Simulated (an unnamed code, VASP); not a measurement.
## SnSe2 in two plane-wave programs

One calculation is typed for both programs; each brings its own data sets. How far apart do they land? The structure shown comes from an earlier run, which isn't shown and may have moved the atoms alone.

Main program and level: unnamed code; plane waves, with VASP 6.6.1 beside it; LDA.

## (1) The starting structure

Symmetry: P-3m1, No. 164, trigonal system. The conventional cell has a = 3.800 Å, b = 3.800 Å, c = 5.890 Å, α = 90.00°, β = 90.00°, γ = 120.00°. Nearest to Sn lie 6 Se at 2.70 Å. Nearest to Se lie 3 Sn at 2.70 Å. Farther neighbours and most contacts between anions are not listed.

As a file:

```cif
data_structure
_symmetry_space_group_name_H-M 'P 1'
_symmetry_Int_Tables_number 1
_cell_length_a 3.8001
_cell_length_b 3.8001
_cell_length_c 5.8904
_cell_angle_alpha 90.000
_cell_angle_beta 90.000
_cell_angle_gamma 120.000
_cell_volume 73.66
loop_
_atom_site_label
_atom_site_type_symbol
_atom_site_fract_x
_atom_site_fract_y
_atom_site_fract_z
_atom_site_occupancy
Sn1 Sn 0.00000 0.00000 0.00000 1
Se2 Se 0.33333 0.66667 0.26765 1
Se3 Se 0.66667 0.33333 0.73235 1
```

## (2) the unnamed code: elastic constants, LDA

The unnamed code runs on its PAW soft_1 files.

Elastic constants are differences of stresses under small strains, so they test the stress and the mesh.

File input.yaml:

```yaml
crystal:
  lattice:
    - [3.8000860563, 0.0, 0.0]
    - [-1.9000430281, 3.2909710614, 0.0]
    - [0.0, 0.0, 5.8903685374]
  atoms:
    - { symbol: Sn, position: [0.0, 0.0, 0.0] }
    - { symbol: Se, position: [0.3333333333, 0.6666666667, 0.2676484948] }
    - { symbol: Se, position: [0.6666666667, 0.3333333333, 0.7323515052] }
kpoints:
  mp_grid: { grid: [12, 12, 6] }
hamiltonian:
  xc: lda
  pseudopotentials: { kind: paw, paw: { folder: soft_1 }, xc_functional: pbe }
scf:
  occupations: { method: gaussian, width: 0.02 }
output:
  forces: true
  stress: true
  eigenvalues: true
elastic:
  mode: relaxed_ion
  stencil: two_point
```

Command:

```console
> dft run input.yaml --threads 4 --pin off --max-ram 15360MiB --backend cpu --events-out ev --progress --plain --runs-dir out
```

Numbers of over 12 decimals in the logs are rounded to 6 here.

What it wrote:

```text
Engine: dft, aarch64-unknown-linux-gnu
Pseudopotentials: kind: paw
Pseudopotential: Sn, paw, valence charge 14, recommended cutoff 420 eV (normal), soft_1/Sn.paw
Pseudopotential: Se, paw, valence charge 16, recommended cutoff 420 eV (normal), soft_1/Se.paw
Functional definition: SPW92
  exchange = slater_x
  correlation = pw_c
Crystal: 3 atoms, lattice volume = 73.665 Å³
Basis set: ecut = 420 eV, 1459 PW (Γ)
Bands: 28, of which v1, the nominal top of the filled ones, is band 23 counted from 1 (22 counted from 0)
Symmetry: 12 space group operations
Space group: P-3m1 (ITA 164), of the structure as read, at distance tolerance 4.2e-5 Å
k-points: 100 of 864
Non-local potential: Sn, projectors of the file, l = 0: 2, l = 1: 2, l = 2: 2, l = 3: 1
Non-local potential: Se, projectors of the file, l = 0: 2, l = 1: 2, l = 2: 3, l = 3: 1
PAW form: soft (Blöchl's): semilocal exchange-correlation on the pseudo side does not see the compensation charge
PAW frozen core: Sn, regenerated for the run's functional, and the local potential with it (the file was generated under x = pbe(κ = 0.804, μ = 0.219515), c = pbe(β = 0.066725))
PAW frozen core: Se, regenerated for the run's functional, and the local potential with it (the file was generated under x = pbe(κ = 0.804, μ = 0.219515), c = pbe(β = 0.066725))
PAW one-centre angular grid: Sn, 590 points (default); XC on 64 Gauss nodes
PAW one-centre angular grid: Se, 590 points (default); XC on 64 Gauss nodes
Initial density: superposition of atomic densities (chi_scale 0.1, normalization cell, long waves kept (reshape's long-wave potential 0.07 eV rms))
Initial wavefunctions: pseudopotential atomic-orbital guess
Functional: x = slater, c = lda
SCF iter   1: F=—  HF=-16647.562378 eV  |F-HF|=—  |Δ(HF+E_count)|=         —  Δρ=3.14e-2  dr2=1.65e0  ethr=3.10e-3  ⟨swp⟩=7.1  Hψ=12881  notcnv=0
preconditioner: auto → Resta (q_TF=auto, 2.522 Å⁻¹)  ε∞=4.0  [insulator: Δε(μ)=0.078 eV  Ē_g=9.917 eV  σ=0.020 eV  W_gap=0.99  n_scr=22 (ndim 8)  ℏωp=17.3 eV  f_vac=0.018  D(μ)=0.02/eV (n_scr^D=0)  ε∞_Penn≈4.0]
SCF iter   2: F=—  HF=-16647.177975 eV  |F-HF|=—  |Δ(HF+E_count)|=   3.84e-1  Δρ=1.54e-2  dr2=2.31e-1  ethr=3.10e-3  ⟨swp⟩=2.2  Hψ=4058  notcnv=0  defer=99
SCF iter   3: F=—  HF=-16647.108243 eV  |F-HF|=—  |Δ(HF+E_count)|=   6.97e-2  Δρ=4.66e-3  dr2=1.39e-2  ethr=5.03e-4  ⟨swp⟩=2.2  Hψ=3604  notcnv=0  defer=99
SCF iter   4: F=—  HF=-16647.104687 eV  |F-HF|=—  |Δ(HF+E_count)|=   3.56e-3  Δρ=9.75e-4  dr2=1.04e-3  ethr=3.02e-5  ⟨swp⟩=2.2  Hψ=5444  notcnv=0  defer=99
SCF iter   5: F=—  HF=-16647.104404 eV  |F-HF|=—  |Δ(HF+E_count)|=   2.83e-4  Δρ=4.22e-4  dr2=1.22e-4  ethr=2.26e-6  ⟨swp⟩=2.0  Hψ=5293  notcnv=0  defer=99
SCF iter   6: F=—  HF=-16647.104442 eV  |F-HF|=—  |Δ(HF+E_count)|=   3.79e-5  Δρ=1.06e-4  dr2=8.84e-6  ethr=2.66e-7  ⟨swp⟩=2.5  Hψ=5041  notcnv=0  defer=99
SCF iter   7: F=—  HF=-16647.104444 eV  |F-HF|=—  |Δ(HF+E_count)|=   2.66e-6  Δρ=2.59e-5  dr2=4.45e-7  ethr=1.92e-8  ⟨swp⟩=3.0  Hψ=5001  notcnv=0  defer=99
SCF iter   8: F=—  HF=-16647.104445 eV  |F-HF|=—  |Δ(HF+E_count)|=   7.74e-7  Δρ=4.62e-6  dr2=2.71e-8  ethr=9.68e-10  ⟨swp⟩=2.0  Hψ=3345  notcnv=0  defer=99
SCF iter   9: F=—  HF=-16647.104445 eV  |F-HF|=—  |Δ(HF+E_count)|=   1.20e-8  Δρ=1.68e-6  dr2=2.06e-9  ethr=5.89e-11  ⟨swp⟩=2.0  Hψ=3270  notcnv=0  defer=99
SCF iter  10: F=—  HF=-16647.104445 eV  |F-HF|=—  |Δ(HF+E_count)|=  4.51e-10  Δρ=3.36e-7  dr2=7.95e-11  ethr=4.48e-12  ⟨swp⟩=2.0  Hψ=3223  notcnv=0  defer=99
SCF iter  11: F=—  HF=-16647.104445 eV  |F-HF|=—  |Δ(HF+E_count)|=  4.00e-11  Δρ=1.06e-7  dr2=6.20e-12  ethr=1.73e-13 (applied; sched 1.00e-12)  ⟨swp⟩=2.0  Hψ=3497  notcnv=0  defer=99
SCF iter  12: F=—  HF=-16647.104445 eV  |F-HF|=—  |Δ(HF+E_count)|=  3.64e-12  Δρ=2.86e-8  dr2=4.24e-13  ethr=1.35e-14 (applied; sched 1.00e-12)  ⟨swp⟩=2.0  Hψ=3430  notcnv=0  defer=99
SCF iter  13: F=-16647.104445 eV  HF=-16647.104445 eV  |F-HF|=3.64e-12  |Δ(HF+E_count)|=  3.64e-12  Δρ=6.36e-9  dr2=3.47e-14  ethr=1.00e-12  ⟨swp⟩=11.0  Hψ=13113  notcnv=0
SCF 1 converged in 13 iterations: F = -16647.104445 eV  dr2 = 3.47e-14
  greatest PAW one-centre occupation: 1.000 electrons in one spin orbital (limit 2), on the Se atom at site 2 (counted from 0), in its partial waves of l = 2
relax step   1: F+E_penalty+E_count = -16647.10444523 eV  Δ(F+E_penalty+E_count) = +0.000e0 eV  max|allowed force component| = 9.821e-5 eV/Å  Δτ_max = 0.0000 Å  (13 SCF iters, accepted)
[...]
relax step   1: F+E_penalty+E_count = -16647.10441177 eV  Δ(F+E_penalty+E_count) = +0.000e0 eV  max|allowed force component| = 1.041e-2 eV/Å  Δτ_max = 0.0000 Å  (10 SCF iters, accepted)
[...]
relax step   2: F+E_penalty+E_count = -16647.10443499 eV  Δ(F+E_penalty+E_count) = -2.321e-5 eV  max|allowed force component| = 1.376e-4 eV/Å  Δτ_max = 0.0022 Å  (8 SCF iters, accepted)
[...]
relax step   3: F+E_penalty+E_count = -16647.10443499 eV  Δ(F+E_penalty+E_count) = -2.663e-9 eV  max|allowed force component| = 1.968e-7 eV/Å  Δτ_max = 0.0000 Å  (5 SCF iters, accepted)
iter 1 solved again at ethr=1.00e-12 eV; its pass at ethr=3.10e-3 eV (dr2=6.31e-14 eV) is discarded
SCF iter   1: F=—  HF=-16647.104435 eV  |F-HF|=—  |Δ(HF+E_count)|=         —  Δρ=9.47e-9  dr2=6.72e-14  ethr=1.00e-12  ⟨swp⟩=2.0  Hψ=30125  notcnv=0
SCF iter   2: F=-16647.104435 eV  HF=-16647.104435 eV  |F-HF|=3.64e-12  |Δ(HF+E_count)|=  3.64e-12  Δρ=5.18e-9  dr2=2.43e-14  ethr=1.00e-12  ⟨swp⟩=4.9  Hψ=25423  notcnv=0
SCF 29 converged in 2 iterations: F = -16647.104435 eV  dr2 = 2.43e-14
SCF converged after 9 iterations
Free energy (F): -16647.104445 eV
Harris-Foulkes:  -16647.104445 eV  (|F-HF|=7.28e-12)
Internal energy: -16647.104445 eV  (E = F + TS)
E sigma→0 (E₀):  -16647.104445 eV
Fermi energy:    8.633091 eV
--- Per-component energies (eV) ---
  E_band       = -855.357841
  E_kinetic    = 393.056443
  E_local      = -6357.335875  (includes V_loc(G=0)·N_el)
  E_nonlocal   = -550.892545
  E_hartree    = 3319.805698
  E_xc         = -294.686099
  E_vxc        = -262.599713  (∫ρ·V_xc dr)
  E_paw        = -8318.935351  (= ΣΔE_a)
  E_vpaw       = -717.197028  (= ΣTr[D̂ρ^β])
  E_aug_tail   = -0.000516  (compensation charges beyond the density's cutoff)
  E_ewald      = -4842.975810
  E_core_change = 4.859611  (= ΣΔE_core)
  E_smearing   = -0.000000  (= −TS)
  E_closure    = 0.000000  (closes the sum)
  Σ components = -16647.104445   (vs F -16647.104445, Δ=0.00e0)
--- Forces (eV/Å), atoms counted from 1 ---
  atom   1  Sn     0.00000000    -0.00000000     0.00000000
  atom   2  Se     0.00000000     0.00000000    -0.00000005
  atom   3  Se    -0.00000000    -0.00000000     0.00000005
  max |Σ_I F_I| component: 2.31e-18 eV/Å
--- Stress (GPa, compression-positive) ---
       -0.004779       0.000000       0.000000
       -0.000000      -0.004779       0.000000
        0.000000       0.000000       0.005421
  P = ⅓ Tr σ = -0.0014 GPa (-0.014 kbar)
--- Band table (eV; the first three rows and the last of 100) ---
  k-point 0: bands = [... 19 lower, 7.6988, 7.8656, 7.8656, 8.4079, 9.0880, 11.2567, 12.9216, 12.9216, ... 1 higher]
  k-point 1: bands = [... 19 lower, 7.6185, 7.6185, 7.9743, 7.9743, 9.8213, 11.2649, 12.8025, 12.8025, ... 1 higher]
  k-point 2: bands = [... 19 lower, 7.5365, 7.5365, 8.1157, 8.1157, 10.5460, 11.2363, 12.5787, 12.5787, ... 1 higher]
  k-point 99: bands = [... 19 lower, 3.8854, 4.3647, 8.0909, 8.0909, 10.7440, 12.5444, 12.5444, 14.0503, ... 1 higher]
--- Elastic constants: 3 strain directions × 2 members + reference (group order 12) ---
  dense FFT box of the reference and of every strained cell: 27×27×40
  strains applied: 11, 33, 23; error gains: componentwise 1.00 (the most a stress slope's error grows in a printed constant), spectral 1.41 (1 for all six strains in a standard setting)
  reference relaxed by the batch: 3 steps; max|allowed force component| 9.82e-5 eV/Å at the deck's positions, 2.01e-8 at the last accepted step, 4.78e-8 by the solve of record
  largest displacement 1.0e-5 Å; the constants are those of the deck's cell at these positions:
  atoms:
    - { symbol: Sn, position: [0, 0, 0.0] }
    - { symbol: Se, position: [0.333333, 0.666667, 0.267647] }
    - { symbol: Se, position: [0.666667, 0.333333, 0.732353] }
  C = ∂σ_k/∂η_j (tension-positive GPa; Voigt order 11 22 33 23 13 12):
       109.796     33.116     22.328     -1.696     -0.000      0.000
        33.116    109.796     22.328      1.696      0.000     -0.000
        22.331     22.331     33.403     -0.000     -0.000      0.000
        -1.698      1.698      0.000     10.922     -0.000      0.000
        -0.000      0.000      0.000     -0.000     10.922     -1.698
        -0.000     -0.000     -0.000      0.000     -1.696     38.340
  reference stress σ⁰ (GPa):      0.005      0.005     -0.005     -0.000     -0.000      0.000
  C* (energy form; C + prestress term) asymmetry max|C*_kj − C*_jk| = 7.406e-3 GPa — a small one proves nothing (zero by symmetry where the batch's group is 432, −43m or m−3m); a large one is finite-difference/SCF noise where every solve meets its electron count
  moduli (Voigt/Reuss/Hill, GPa): K = 45.39/31.37/38.38   G = 23.72/16.18/19.95   E = 51.01   ν = 0.278
  mechanically stable: yes (min eigenvalue of sym C = 10.82 GPa)
  strain η (Voigt 11):  stress-route row diagonal C_11 = 109.80 GPa, energy-path curvature d²(F+E_count+ΔE)/dδ²/Ω₀ = 109.63 GPa
         δ    σ_11 (GPa)             F (eV)   n_scf  n_hpsi   n_pw
    -2.000e-3      -0.2165      -16647.1043474       2   60040   1452   relax 4 steps, max|allowed force component| 1.01e-5 eV/Å
     2.000e-3       0.2227      -16647.1043402       2   60049   1459   relax 3 steps, max|allowed force component| 1.97e-7 eV/Å
  strain η (Voigt 33):  stress-route row diagonal C_33 = 33.40 GPa, energy-path curvature d²(F+E_count+ΔE)/dδ²/Ω₀ = 33.20 GPa
         δ    σ_33 (GPa)             F (eV)   n_scf  n_hpsi   n_pw
    -2.000e-3      -0.0733      -16647.1044083       2   24809   1456   relax 3 steps, max|allowed force component| 2.78e-7 eV/Å
     2.000e-3       0.0603      -16647.1044200       2   24790   1462   relax 3 steps, max|allowed force component| 2.97e-7 eV/Å
  strain η (Voigt 23):  stress-route row diagonal C_44 = 10.92 GPa, energy-path curvature d²(F+E_count+ΔE)/dδ²/Ω₀ = 10.64 GPa
         δ    σ_23 (GPa)             F (eV)   n_scf  n_hpsi   n_pw
    -2.000e-3      -0.0220      -16647.1044349       2   60049   1456   relax 3 steps, max|allowed force component| 1.13e-5 eV/Å
     2.000e-3       0.0217      -16647.1044350       2   60500   1456   relax 3 steps, max|allowed force component| 1.97e-7 eV/Å
```

The job ended after 2 min (4 threads of Arm Neoverse V1, shared host; peak memory 0.7 GiB).

(Continued in part 2 of 2.)

[Lines on the potential files, build, host, timing and source positions are cut from VASP's logs without a mark.]

[Logs are printed without paths, hosts, clocks, repeated set-up lines and the standing remarks that a program may print on its own settings, such as how far it seeks lower states.]

[Hosts, paths, dates, database ids (printed as entryN), source tags and the programs' standing remarks are cut or masked in the printed files.]

[VASP runs that did not converge can be left out without a line of their own.]
